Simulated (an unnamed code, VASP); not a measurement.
# Cross-check of CsI between VASP and the unnamed code, part 2 of 2

One calculation is typed for both programs; each brings its own data sets and cutoff. How far apart do they land?

VASP 6.6.1 and the unnamed code.

So far: The starting structure; VASP: band structure, HSE06, spin-orbit coupling.

### Step 3. The unnamed code: band structure, HSE06, spin-orbit coupling

Level of this step: the unnamed code beside VASP: Kohn-Sham DFT, plane waves, HSE06, spin-orbit coupling (unnamed code).

The unnamed code runs on its fully relativistic PAW (standard-fr) files.

The same cell, functional, mesh and smearing now go to the unnamed code, which takes its cutoff from its data sets.

input.yaml reads:

```yaml
crystal:
  lattice:
    - [4.5667, 0.0, 0.0]
    - [0.0, 4.5667, 0.0]
    - [0.0, 0.0, 4.5667]
  atoms:
    - { symbol: Cs, position: [0.0, 0.0, 0.0] }
    - { symbol: I, position: [0.5, 0.5, 0.5] }
hamiltonian:
  xc: { exchange: pbe, correlation: pbe, exx: { coeff: 0.25, omega: 0.2 } }
  pseudopotentials: { kind: paw_fr }
magnetization:
  noncollinear: true
  spin_orbit: true
kpoints:
  mp_grid: { grid: [3, 3, 3] }
  band_path:
    path:
      - [0.0, 0.0, 0.0]
      - [0.0, 0.27778, 0.0]
      - [0.0, 0.5, 0.0]
      - [0.33333, 0.5, 0.0]
      - [0.44444, 0.44444, 0.0]
      - [0.16667, 0.16667, 0.0]
      - [0.11111, 0.11111, 0.11111]
      - [0.38889, 0.38889, 0.38889]
      - [0.38889, 0.5, 0.38889]
      - [0.05556, 0.5, 0.05556]
      - [0.5, 0.5, 0.16667]
      - [0.5, 0.5, 0.5]
    npoints: 1
scf:
  occupations: { method: gaussian, width: 0.03 }
  n_extra_bands: 14
output:
  forces: true
  stress: true
  eigenvalues: true
```

The run is started by

```bash
$ dft run input.yaml --threads 4 --pin off --max-ram 9216MiB --backend cpu --events-out ev --progress --plain --runs-dir out
```

Numbers of over 12 decimals in the logs are rounded to 6 here.

The log of the run:

```text
Warning: output.stress: scf.convergence.dr2_threshold = 1e-7 eV (the SCF's general default) is looser than the 2e-10 eV advised for a printed stress (1e-10 eV for each atom of the cell: 2). What an SCF threshold leaves in a stress goes as its square root, and in the free energy as the threshold itself, and one threshold admits the most on a small cell: [figures from the program's tests cut] Set scf.convergence.dr2_threshold to 2e-10 eV or tighter. The threshold is an SCF's pass mark: one that does not reach it within its budget of iterations ends unconverged, or closes short of it on a stop that the run arms, and scf.convergence.dr2_threshold's page says what that costs each kind of run
Warning: output.stress: scf.exx.energy_threshold = 1e-6 eV is looser than the 2e-8 eV advised for a stress under a hybrid functional (1e-8 eV for each atom of the cell: 2). Every SCF of the exchange loop can meet its threshold on dr2 while the loop round them stops early: no threshold on dr2 bounds what that leaves in the stress. Set scf.exx.energy_threshold to 2e-8 eV or tighter. The threshold is the loop's pass mark: a loop that does not reach it within its budget of cycles ends unconverged, and scf.exx.energy_threshold's page has the law
scf.n_extra_bands = 14 over 26 filled bands (N_el = 26.0): the run solves 40 bands
Engine: dft, aarch64-unknown-linux-gnu
Pseudopotentials: kind: paw_fr
Pseudopotential: Cs, paw_fr, valence charge 9, recommended cutoff 420 eV (normal), Cs.paw#standard-fr
Pseudopotential: I, paw_fr, valence charge 17, recommended cutoff 420 eV (normal), I.paw#standard-fr
Functional definition: unnamed
  parameter a_1 = 0.25
  parameter omega_1 = 0.2/angstrom
  exchange = pbe_x + (-a_1)*pbe_x_sr(omega_1) + a_1*exact_x_sr(omega_1)
  correlation = pbe_c
non-collinear run that drives no moment, with spin-orbit: no starting moment large enough to seed its density (crystal.atoms[].spin), no starting occupations that ask for one, no magnetisation constraint and no magnetic field, so the semilocal B_xc is pinned to zero
Crystal: 2 atoms, lattice volume = 95.237 Å³
Basis set: ecut = 420 eV, 1863 PW (Γ), exchange–correlation on 64×64×64 points (8 copies of the dense FFT grid, shifted against one another)
Bands: 40, of which v1, the nominal top of the filled ones, is band 26 counted from 1 (25 counted from 0)
Symmetry: 48 space group operations + 48 with time reversal
Magnetic group: BNS 221.93 (UNI 1595), of the structure as read, at distance tolerance 4.6e-5 Å
k-points: 4 of 27
Projection manifold: j_resolved (fully-relativistic pseudo-atomic orbitals)
Non-local potential: Cs, projectors of the file, l = 0: 3, l = 1: 4, l = 2: 4, l = 3: 4
Non-local potential: I, projectors of the file, l = 0: 2, l = 1: 4, l = 2: 4, l = 3: 4
PAW form: soft (Blöchl's): semilocal exchange-correlation on the pseudo side does not see the compensation charge
PAW frozen core: Cs, regenerated for the run's functional, and the local potential with it (the file was generated under x = pbe(κ = 0.804, μ = 0.219515), c = pbe(β = 0.066725))
PAW frozen core: I, regenerated for the run's functional, and the local potential with it (the file was generated under x = pbe(κ = 0.804, μ = 0.219515), c = pbe(β = 0.066725))
PAW one-centre angular grid: Cs, 194 points (default); XC on 96 Gauss nodes
PAW one-centre angular grid: I, 590 points (default); XC on 205 of its mesh's 2799 points in the sphere
Initial density: superposition of atomic densities (chi_scale 0.1, normalization cell, long waves kept (reshape's long-wave potential 0.00 eV rms))
Initial wavefunctions: pseudopotential atomic-orbital guess
Functional: x = pbe(κ = 0.804, μ = 0.219515), c = pbe(β = 0.066725), warm-up for x = pbe(κ = 0.804, μ = 0.219515) + 0.25 (exact − pbe) at short range (hse, ω = 0.2 Å⁻¹), c = pbe(β = 0.066725)
SCF iter   1: F=—  HF=-13195.133596 eV  |F-HF|=—  |Δ(HF+E_count)|=         —  Δρ=3.42e-2  dr2=2.88e0  dr2_m=0.00e0 (ungated)  ethr=1.00e-1  |M|=0.00e0 ∫|m|=0.00e0 μB  |m|>n=0.0e0 m-floor=0.0e0 τ_xc=0.0e0  β_m=0.30  ⟨swp⟩=7.8  Hψ=640  notcnv=0
preconditioner: auto → none  [insulator: Δε(μ)=2.202 eV  Ē_g=11.552 eV  σ=0.030 eV  W_gap=1.00  n_scr=18 (ndim 8)  ℏωp=14.2 eV  f_vac=0.000  D(μ)=0.00/eV (n_scr^D=0)]
SCF iter   2: F=—  HF=-13194.105448 eV  |F-HF|=—  |Δ(HF+E_count)|=    1.03e0  Δρ=1.30e-2  dr2=3.21e-1  dr2_m=0.00e0 (ungated)  ethr=1.11e-2  |M|=0.00e0 ∫|m|=0.00e0 μB  |m|>n=0.0e0 m-floor=0.0e0 τ_xc=0.0e0  β_m=0.37  ⟨swp⟩=5.0  Hψ=436  notcnv=0  defer=4
iter 3 solved again at ethr=5.91e-5 eV; its pass at ethr=1.23e-3 eV (dr2=1.54e-2 eV) is discarded
SCF iter   3: F=—  HF=-13194.000481 eV  |F-HF|=—  |Δ(HF+E_count)|=   1.05e-1  Δρ=4.39e-3  dr2=1.56e-2  dr2_m=0.00e0 (ungated)  ethr=5.91e-5  |M|=0.00e0 ∫|m|=0.00e0 μB  |m|>n=0.0e0 m-floor=0.0e0 τ_xc=0.0e0  β_m=0.54  ⟨swp⟩=4.2  Hψ=880  notcnv=0  defer=6
SCF iter   4: F=—  HF=-13194.008507 eV  |F-HF|=—  |Δ(HF+E_count)|=   8.03e-3  Δρ=1.24e-3  dr2=1.54e-3  dr2_m=0.00e0 (ungated)  ethr=5.91e-5  |M|=0.00e0 ∫|m|=0.00e0 μB  |m|>n=0.0e0 m-floor=0.0e0 τ_xc=0.0e0  β_m=0.60  ⟨swp⟩=3.2  Hψ=424  notcnv=0
[...]
Exchange kernel: α = 0.2500, screened, ω = 0.2000 Å⁻¹, Wigner–Seitz truncation, v(0) = 1085.4746 eV·Å³, q-mesh 3×3×3, nearest image of the exchange supercell L = 13.70 Å, pair-density grid 20×20×20, without the augmentation charges, whose exchange is taken in its separable form by FFT convolution over the k-point mesh (sized by the pseudopotential files, 30×30×30 at the most), smooth part of the exact exchange by density-matrix convolution
Frozen-core exchange: fock
SCF iter   1: F=—  HF=-13192.691374 eV  |F-HF|=—  |Δ(HF+E_count)|=         —  Δρ=1.44e-3  dr2=3.36e-3  dr2_m=0.00e0 (ungated)  ethr=2.17e-6  |M|=0.00e0 ∫|m|=0.00e0 μB  |m|>n=0.0e0 m-floor=0.0e0 τ_xc=0.0e0  β_m=0.30  ⟨swp⟩=8.8  Hψ=834  notcnv=0
preconditioner: auto → none  [insulator: Δε(μ)=4.643 eV  Ē_g=13.309 eV  σ=0.030 eV  W_gap=1.00  n_scr=18 (ndim 8)  ℏωp=14.2 eV  f_vac=0.018  D(μ)=0.00/eV (n_scr^D=0)]
SCF iter   2: F=—  HF=-13192.690726 eV  |F-HF|=—  |Δ(HF+E_count)|=   6.48e-4  Δρ=7.28e-4  dr2=7.28e-4  dr2_m=0.00e0 (ungated)  ethr=2.17e-6  |M|=0.00e0 ∫|m|=0.00e0 μB  |m|>n=0.0e0 m-floor=0.0e0 τ_xc=0.0e0  β_m=0.64  ⟨swp⟩=3.5  Hψ=408  notcnv=0
SCF iter   3: F=—  HF=-13192.693008 eV  |F-HF|=—  |Δ(HF+E_count)|=   2.28e-3  Δρ=2.04e-4  dr2=3.63e-5  dr2_m=0.00e0 (ungated)  ethr=2.02e-6  |M|=0.00e0 ∫|m|=0.00e0 μB  |m|>n=0.0e0 m-floor=0.0e0 τ_xc=0.0e0  β_m=0.64  ⟨swp⟩=4.0  Hψ=388  notcnv=0
SCF iter   4: F=—  HF=-13192.693006 eV  |F-HF|=—  |Δ(HF+E_count)|=   1.66e-6  Δρ=5.60e-5  dr2=3.45e-6  dr2_m=0.00e0 (ungated)  ethr=1.01e-7  |M|=0.00e0 ∫|m|=0.00e0 μB  |m|>n=0.0e0 m-floor=0.0e0 τ_xc=0.0e0  β_m=0.79  ⟨swp⟩=2.8  Hψ=280  notcnv=0
SCF iter   5: F=-13192.693028 eV  HF=-13192.693028 eV  |F-HF|=2.88e-8  |Δ(HF+E_count)|=   2.17e-5  Δρ=1.81e-5  dr2=2.03e-7  dr2_m=0.00e0 (ungated)  ethr=5.65e-9  |M|=0.00e0 ∫|m|=0.00e0 μB  |m|>n=0.0e0 m-floor=0.0e0 τ_xc=0.0e0  ⟨swp⟩=4.2  Hψ=514  notcnv=0
SCF 2 stopped early in 5 iterations: F = -13192.693028 eV  dr2 = 2.03e-7
hybrid outer 1: dexx = +2.358e-3 eV, tail = 6.93e-6 eV
Projection manifold: j_resolved (fully-relativistic pseudo-atomic orbitals)
Exchange kernel: α = 0.2500, screened, ω = 0.2000 Å⁻¹, Wigner–Seitz truncation, v(0) = 1085.4746 eV·Å³, q-mesh 3×3×3, nearest image of the exchange supercell L = 13.70 Å, pair-density grid 20×20×20, without the augmentation charges, whose exchange is taken in its separable form by FFT convolution over the k-point mesh (sized by the pseudopotential files, 30×30×30 at the most), smooth part of the exact exchange by density-matrix convolution
Frozen-core exchange: fock
SCF iter   1: F=—  HF=-13192.693044 eV  |F-HF|=—  |Δ(HF+E_count)|=         —  Δρ=2.21e-5  dr2=6.53e-7  dr2_m=0.00e0 (ungated)  ethr=1.33e-7  |M|=0.00e0 ∫|m|=0.00e0 μB  |m|>n=0.0e0 m-floor=0.0e0 τ_xc=0.0e0  β_m=0.30  ⟨swp⟩=5.8  Hψ=420  notcnv=0
preconditioner: auto → none  [insulator: Δε(μ)=4.649 eV  Ē_g=13.312 eV  σ=0.030 eV  W_gap=1.00  n_scr=18 (ndim 8)  ℏωp=14.2 eV  f_vac=0.027  D(μ)=0.00/eV (n_scr^D=0)]
SCF iter   2: F=—  HF=-13192.693043 eV  |F-HF|=—  |Δ(HF+E_count)|=   2.45e-7  Δρ=9.66e-6  dr2=4.95e-8  dr2_m=0.00e0 (ungated)  ethr=2.36e-9  |M|=0.00e0 ∫|m|=0.00e0 μB  |m|>n=0.0e0 m-floor=0.0e0 τ_xc=0.0e0  β_m=0.65  ⟨swp⟩=3.0  Hψ=296  notcnv=0
SCF iter   3: F=—  HF=-13192.693043 eV  |F-HF|=—  |Δ(HF+E_count)|=   9.75e-8  Δρ=5.30e-6  dr2=4.60e-8  dr2_m=0.00e0 (ungated)  ethr=1.63e-10  |M|=0.00e0 ∫|m|=0.00e0 μB  |m|>n=0.0e0 m-floor=0.0e0 τ_xc=0.0e0  β_m=0.65  ⟨swp⟩=4.2  Hψ=458  notcnv=0  defer=2
SCF iter   4: F=-13192.693043 eV  HF=-13192.693043 eV  |F-HF|=4.71e-9  |Δ(HF+E_count)|=   2.24e-8  Δρ=1.27e-6  dr2=5.13e-9  dr2_m=0.00e0 (ungated)  ethr=1.63e-10  |M|=0.00e0 ∫|m|=0.00e0 μB  |m|>n=0.0e0 m-floor=0.0e0 τ_xc=0.0e0  ⟨swp⟩=3.0  Hψ=340  notcnv=0
SCF 3 converged in 4 iterations: F = -13192.693043 eV  dr2 = 5.13e-9
  Residual-converged pass: ⟨swp⟩=3.0  Hψ=290  notcnv=0  max |occ|·‖R‖ = 2.1e-6 eV (tolerance 2.4e-6 eV)  dr2=5.00e-9  dr2_m=0.00e0 (ungated)  dr2_onsite=4.95e-10  max |Δocc| = 0.0e0
hybrid outer 2: dexx = +9.087e-8 eV, tail = 1.44e-8 eV, Δε = 2.45e-3 eV (about 1.34e-4 eV left of the loop's levels)
NSCF: frozen V_eff on 12 k-points
hybrid SCF converged: 2 outer / 9 inner (+5 warm-up), last move |dexx| = 9.09e-8 eV, tail = 1.44e-8 eV
Magnetization: |M| = 0.0000 μB,  M = (+0.0000, +0.0000, +0.0000) μB
Absolute magnetization: 0.0000 μB (∫|m|)
  site 0: m = (+0.0000, +0.0000, +0.0000) μB, |m| = 0.0000 μB  (R = 1.63 Å)
  site 1: m = (+0.0000, +0.0000, +0.0000) μB, |m| = 0.0000 μB  (R = 1.63 Å)
Free energy (F): -13192.693043 eV
Frozen-core exchange: fock
Harris-Foulkes:  -13192.693043 eV  (|F-HF|=4.71e-9)
Internal energy: -13192.693043 eV  (E = F + TS)
E sigma→0 (E₀):  -13192.693043 eV
Fermi energy:    5.876962 eV
--- Per-component energies (eV) ---
  E_band       = -482.561033
  E_kinetic    = 332.057277
  E_local      = -2448.755507  (includes V_loc(G=0)·N_el)
  E_nonlocal   = -59.576628
  E_hartree    = 1219.251741
  E_xc         = -243.471347
  E_vxc        = -205.291609  (∫ρ·V_xc dr)
  E_exx        = -66.846841  (= α·E_x^exact, valence–valence)
  E_paw        = -9882.858484  (= ΣΔE_a)
  E_vpaw       = -405.807482  (= ΣTr[D̂ρ^β])
  E_aug_tail   = 0.000005  (compensation charges beyond the density's cutoff)
  E_ewald      = -2041.990108
  E_core_change = -0.503152  (= ΣΔE_core)
  E_smearing   = -0.000000  (= −TS)
  E_closure    = 0.000000  (closes the sum)
  Σ components = -13192.693043   (vs F -13192.693043, Δ=1.82e-12)
--- Forces (eV/Å), atoms counted from 1 ---
  atom   1  Cs     0.00000000     0.00000000     0.00000000
  atom   2  I      0.00000000    -0.00000000     0.00000000
  max |Σ_I F_I| component: 2.08e-27 eV/Å
--- Stress (GPa, compression-positive) ---
        0.628371      -0.000000       0.000000
       -0.000000       0.628371       0.000000
        0.000000       0.000000       0.628371
  P = ⅓ Tr σ = 0.6284 GPa (6.284 kbar)
--- Band table (eV) ---
  k-point 0: bands = [... 22 lower, 3.5527, 3.5527, 3.5527, 3.5527, 8.2011, 8.2011, 8.4550, 8.4550, ... 10 higher]
  k-point 1: bands = [... 22 lower, 2.8979, 2.8979, 3.4172, 3.4172, 9.1206, 9.1206, 9.9646, 9.9646, ... 10 higher]
  k-point 2: bands = [... 22 lower, 2.6369, 2.6369, 3.3413, 3.3413, 9.1037, 9.1037, 9.6741, 9.6741, ... 10 higher]
  k-point 3: bands = [... 22 lower, 2.5194, 2.5194, 2.6240, 2.6240, 10.0410, 10.0410, 10.6602, 10.6602, ... 10 higher]
```

Wall time 98 s (4 threads of Arm Neoverse V2, shared host); peak memory 1.4 GiB; 5.7 min of CPU time.

In the SCF lines HF is the Harris–Foulkes energy and dr2 the Hartree energy of the density residual, in eV; the loop may stop once dr2 is under the threshold and the program's other checks hold. Hψ counts applications of the Hamiltonian.

### Step 4. Side by side

Known differences besides the PAW data sets themselves: spin-orbit coupling enters by fully relativistic files in the unnamed code and inside the spheres in VASP; exact exchange at q = 0 is treated differently, which shows on coarse meshes; VASP keeps PBE cores, the unnamed code makes them for the functional; the data sets hold 26 valence electrons in the unnamed code (fully relativistic PAW (standard-fr) files) and 16 in VASP; the cutoff is 420 eV in the unnamed code and 350 eV in VASP; VASP takes a coarser grid for exact exchange (PRECFOCK = Fast). Total energies have different zeros and are not compared.

Both answers:

```tsv
quantity	unnamed code	VASP	difference
gap over the path points (eV)	4.648	4.641	+0.007
```

Levels at points of the path, from each program's valence-band top (eV; 8 filled, then empty):

```tsv
k (reciprocal lattice)	unnamed code	VASP
0.000 0.000 0.000	-7.28 -7.28 -1.13 -1.13 0.00 0.00 0.00 0.00 4.65 4.65 4.90 4.90 4.90 4.90	-7.29 -7.29 -1.06 -1.06 0.00 0.00 0.00 0.00 4.64 4.64 4.92 4.92 4.92 4.92
0.000 0.278 0.000	-7.23 -7.23 -1.63 -1.63 -0.58 -0.58 -0.10 -0.10 5.38 5.38 5.98 5.98 6.46 6.46	-7.24 -7.24 -1.59 -1.59 -0.57 -0.57 -0.11 -0.11 5.40 5.40 5.98 5.98 6.49 6.49
0.000 0.500 0.000	-7.20 -7.20 -2.07 -2.07 -0.74 -0.74 -0.18 -0.18 6.01 6.01 7.29 7.29 7.50 7.50	-7.21 -7.21 -2.03 -2.03 -0.72 -0.72 -0.18 -0.18 6.03 6.03 7.29 7.29 7.60 7.60
0.333 0.500 0.000	-7.30 -7.30 -1.67 -1.67 -0.95 -0.95 -0.18 -0.18 5.35 5.35 6.00 6.00 7.25 7.25	-7.31 -7.31 -1.63 -1.63 -0.94 -0.94 -0.18 -0.18 5.36 5.36 6.00 6.00 7.27 7.27
0.444 0.444 0.000	-7.31 -7.31 -1.62 -1.62 -0.97 -0.97 -0.14 -0.14 5.06 5.06 5.78 5.78 6.97 6.97	-7.32 -7.32 -1.57 -1.57 -0.96 -0.96 -0.13 -0.13 5.07 5.07 5.78 5.78 6.99 6.99
0.167 0.167 0.000	-7.25 -7.25 -1.41 -1.41 -0.50 -0.50 -0.15 -0.15 5.40 5.40 5.66 5.66 5.87 5.87	-7.26 -7.26 -1.35 -1.35 -0.49 -0.49 -0.15 -0.15 5.42 5.42 5.66 5.66 5.89 5.89
0.111 0.111 0.111	-7.26 -7.26 -1.31 -1.31 -0.34 -0.34 -0.17 -0.17 5.38 5.38 5.43 5.43 5.43 5.43	-7.27 -7.27 -1.25 -1.25 -0.34 -0.34 -0.17 -0.17 5.39 5.39 5.43 5.43 5.45 5.45
0.389 0.389 0.389	-7.54 -7.54 -2.02 -2.02 -1.23 -1.23 -1.13 -1.13 6.78 6.78 7.37 7.37 7.58 7.58	-7.54 -7.54 -1.97 -1.97 -1.22 -1.22 -1.13 -1.13 6.80 6.80 7.39 7.39 7.59 7.59
0.389 0.500 0.389	-7.53 -7.53 -2.08 -2.08 -1.29 -1.29 -1.19 -1.19 7.01 7.01 7.39 7.39 7.64 7.64	-7.54 -7.54 -2.03 -2.03 -1.29 -1.29 -1.19 -1.19 7.03 7.03 7.41 7.41 7.65 7.65
0.056 0.500 0.056	-7.21 -7.21 -2.03 -2.03 -0.75 -0.75 -0.20 -0.20 6.05 6.05 7.20 7.20 7.45 7.45	-7.22 -7.22 -2.00 -2.00 -0.73 -0.73 -0.20 -0.20 6.07 6.07 7.20 7.20 7.47 7.47
```

Among the levels compared (up to four filled and three empty ones at each point), filled levels agree within 66 meV and empty ones within 95 meV.

### Step 5. Outcome

```yaml
difference_in_gap_over_the_path_points_band_structure_hse06_spin_orbit_coupling: 0.0074 eV
```

**Reading.** The difference in gap over the path points is 0.0074 eV (band structure, HSE06, spin-orbit coupling), within the 0.08 eV picked in this series as the mark of a large difference. Differences of this kind measure data sets and numerical settings, not the functional's error against experiment.

[Lines on the potential files, build, host, timing and source positions are cut from VASP's logs without a mark.]

[Logs are printed without paths, hosts, clocks, repeated set-up lines and the standing remarks that a program may print on its own settings, such as how far it seeks lower states.]

[Hosts, paths, dates, database ids (printed as entryN), source tags and the programs' standing remarks are cut or masked in the printed files.]
